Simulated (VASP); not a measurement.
# InBi (F-43m) in VASP: a series of runs, part 2 of 2

VASP 6.6.1. The steps go on from the part before.

### Step 3. Single point, r2SCAN

The input, POSCAR:

```
InBi
1.0
    0.0000000000      3.3835383100      3.3835383100
    3.3835383100      0.0000000000      3.3835383100
    3.3835383100      3.3835383100      0.0000000000
In Bi
1 1
Direct
    0.0000000000      0.0000000000      0.0000000000
    0.2500000000      0.2500000000      0.2500000000
```

The input, INCAR.step1:

```
ALGO = Normal
EDIFF = 1E-4
ENCUT = 520
GGA = PE
ISMEAR = 0
LASPH = T
LCHARG = F
LREAL = F
LWAVE = T
NBANDS = 21
NELM = 100
PREC = Accurate
SIGMA = 0.15
```

The input, INCAR.step2:

```
ALGO = Normal
EDIFF = 1E-7
ENCUT = 520
ISIF = 2
ISMEAR = 0
ISTART = 1
LASPH = T
LCHARG = F
LMIXTAU = T
LREAL = F
LWAVE = F
METAGGA = R2SCAN
NBANDS = 21
NELM = 100
PREC = Accurate
SIGMA = 0.15
```

The input, KPOINTS:

```
k-points
0
Gamma
  12 12 12
```

Potentials or basis: VASP PAW PBE potentials, release 64 (In_d, Bi_d).

Run with:

```bash
$ cat potpaw_PBE.64/In_d/POTCAR potpaw_PBE.64/Bi_d/POTCAR > POTCAR
$ cp INCAR.step1 INCAR
$ mpirun -np 1 vasp_std > vasp.out
$ cp INCAR.step2 INCAR
$ mpirun -np 1 vasp_std > vasp.out
```

OUTCAR:

```text
EDIFF = 1E-7
   ENCUT = 520
   ISIF = 2
   ISMEAR = 0
   ISTART = 1
   LASPH = T
   LREAL = F
   METAGGA = R2SCAN
   NELM = 100
   PREC = Accurate

 ion  position               nearest neighbor table
   1  0.000  0.000  0.000-   2 2.93   2 2.93   2 2.93   2 2.93
   2  0.250  0.250  0.250-   1 2.93   1 2.93   1 2.93   1 2.93

  LATTYP: Found a face centered cubic cell.
 ALAT       =     6.7670766200

  Lattice vectors:

 A1 = (   0.0000000000,   3.3835383100,   3.3835383100)
 A2 = (   3.3835383100,   0.0000000000,   3.3835383100)
 A3 = (   3.3835383100,   3.3835383100,   0.0000000000)

Analysis of symmetry for initial positions (statically):
=====================================================================
 Subroutine PRICEL returns:
 Original cell was already a primitive cell.

 Routine SETGRP: Setting up the symmetry group for a
 face centered cubic supercell.

 Subroutine GETGRP returns: Found 24 space group operations
 (whereof 24 operations were pure point group operations)
 out of a pool of 48 trial point group operations.

The static configuration has the point symmetry T_d .

[... 156 lines left out ...]
  free energy    TOTEN  =       -81.24992784 eV

  energy without entropy =      -81.24843163  energy(sigma->0) =      -81.24917973

 E-fermi :   4.3546     XC(G=0):  -9.1011

 val. band max:        4.3322243205   @ k =   0.0000   0.0000   0.0000
 cond. band min:       4.3869139636   @ k =   0.5000   0.0000   0.0000
 fundamental gap:      0.0546896431
 Fermi energy:         4.3546419126

 k-point     1 :       0.0000    0.0000    0.0000
  band No.  band energies     occupation
      1     -18.6960      2.00000
      2     -18.6960      2.00000
      3     -18.6960      2.00000
      4     -18.6635      2.00000
      5     -18.6635      2.00000
      6     -10.8226      2.00000
[... 565 lines left out ...]
     20      12.6847      0.00000
     21      12.7985      0.00000

 [... further k-points ...]

------------------------ aborting loop because EDIFF is reached ----------------------------------------

  FORCE on cell =-STRESS in cart. coord.  units (eV):
  Direction    XX          YY          ZZ          XY          YZ          ZX
  --------------------------------------------------------------------------------------
  -------------------------------------------------------------------------------------
  Total       -0.0947516     -0.0947516     -0.0947516      0.0000000      0.0000000     -0.0000000
  in kB       -1.9595385     -1.9595385     -1.9595385      0.0000000      0.0000000     -0.0000000
  external PRESSURE =      -1.9595385 kB  Pullay stress =       0.0000000 kB

 VOLUME and BASIS-vectors are now :
 -----------------------------------------------------------------------------
  energy-cutoff  :      520.00
  volume of cell :       77.47
      direct lattice vectors                 reciprocal lattice vectors
     0.000000000  3.383538310  3.383538310    -0.147774298  0.147774298  0.147774298
     3.383538310  0.000000000  3.383538310     0.147774298 -0.147774298  0.147774298
     3.383538310  3.383538310  0.000000000     0.147774298  0.147774298 -0.147774298

 POSITION                                       TOTAL-FORCE (eV/Angst)
 -----------------------------------------------------------------------------------
      0.00000      0.00000      0.00000        -0.000000      0.000000     -0.000000
      1.69177      1.69177      1.69177         0.000000     -0.000000      0.000000
 -----------------------------------------------------------------------------------
    total drift:                               -0.000002     -0.000002     -0.000001

  FREE ENERGIE OF THE ION-ELECTRON SYSTEM (eV)
  ---------------------------------------------------
  free  energy   TOTEN  =       -81.2499278408 eV

  energy  without entropy=      -81.2484316258  energy(sigma->0) =      -81.24917973
```

OSZICAR.step1:

```text
N       E                     dE             d eps       ncg     rms          rms(c)
DAV:   1     0.258664724531E+03    0.25866E+03   -0.14178E+04  3024   0.156E+03
DAV:   2     0.164083402173E+02   -0.24226E+03   -0.23743E+03  3079   0.404E+02
DAV:   3    -0.561727033678E+01   -0.22026E+02   -0.21890E+02  3597   0.139E+02
DAV:   4    -0.644140469679E+01   -0.82413E+00   -0.82372E+00  3648   0.294E+01
DAV:   5    -0.649410460362E+01   -0.52700E-01   -0.52698E-01  4672   0.629E+00    0.288E+00
DAV:   6    -0.643913482547E+01    0.54970E-01   -0.10712E-01  4149   0.421E+00    0.162E+00
DAV:   7    -0.643147008401E+01    0.76647E-02   -0.52323E-02  4716   0.221E+00    0.331E-01
DAV:   8    -0.643248527967E+01   -0.10152E-02   -0.60122E-03  3560   0.949E-01    0.123E-01
DAV:   9    -0.643317133643E+01   -0.68606E-03   -0.88443E-04  3389   0.225E-01    0.475E-02
DAV:  10    -0.643324933304E+01   -0.77997E-04   -0.10786E-04  3048   0.884E-02
   1 F= -.64332493E+01 E0= -.64319527E+01  d E =-.259322E-02
```

It took 5.1 min on 1 thread of Intel Xeon Platinum 8488C (Sapphire Rapids), shared host; peak memory 0.29 GiB.

Results:

```yaml
Free_energy: -81.2499 eV
Pressure: -0.2 GPa
Band_gap_on_the_k_mesh: zero (filled and empty bands touch)
```

Levels at points of the mesh, in eV from the Fermi level:
```
           k point  band 11  band 12  band 13  band 14  band 15  band 16  band 17  band 18
(0.00, 0.00, 0.00)   -11.99    -1.65    -0.02    -0.02    -0.02     3.08     3.08     3.08
(0.50, 0.00, 0.00)   -11.04    -5.64    -0.99    -0.99     0.03     3.98     3.98     6.07
(0.50, 0.50, 0.00)   -10.68    -5.88    -2.18    -2.18     1.32     1.45     7.98     7.98
```

Caveat: the PAW data sets were made with another functional, which shifts forces and pressure a little; spin-orbit coupling is left out, which moves the levels of the heavy elements.

The gap in the log of VASP goes by the Fermi energy; the results here count the filled bands.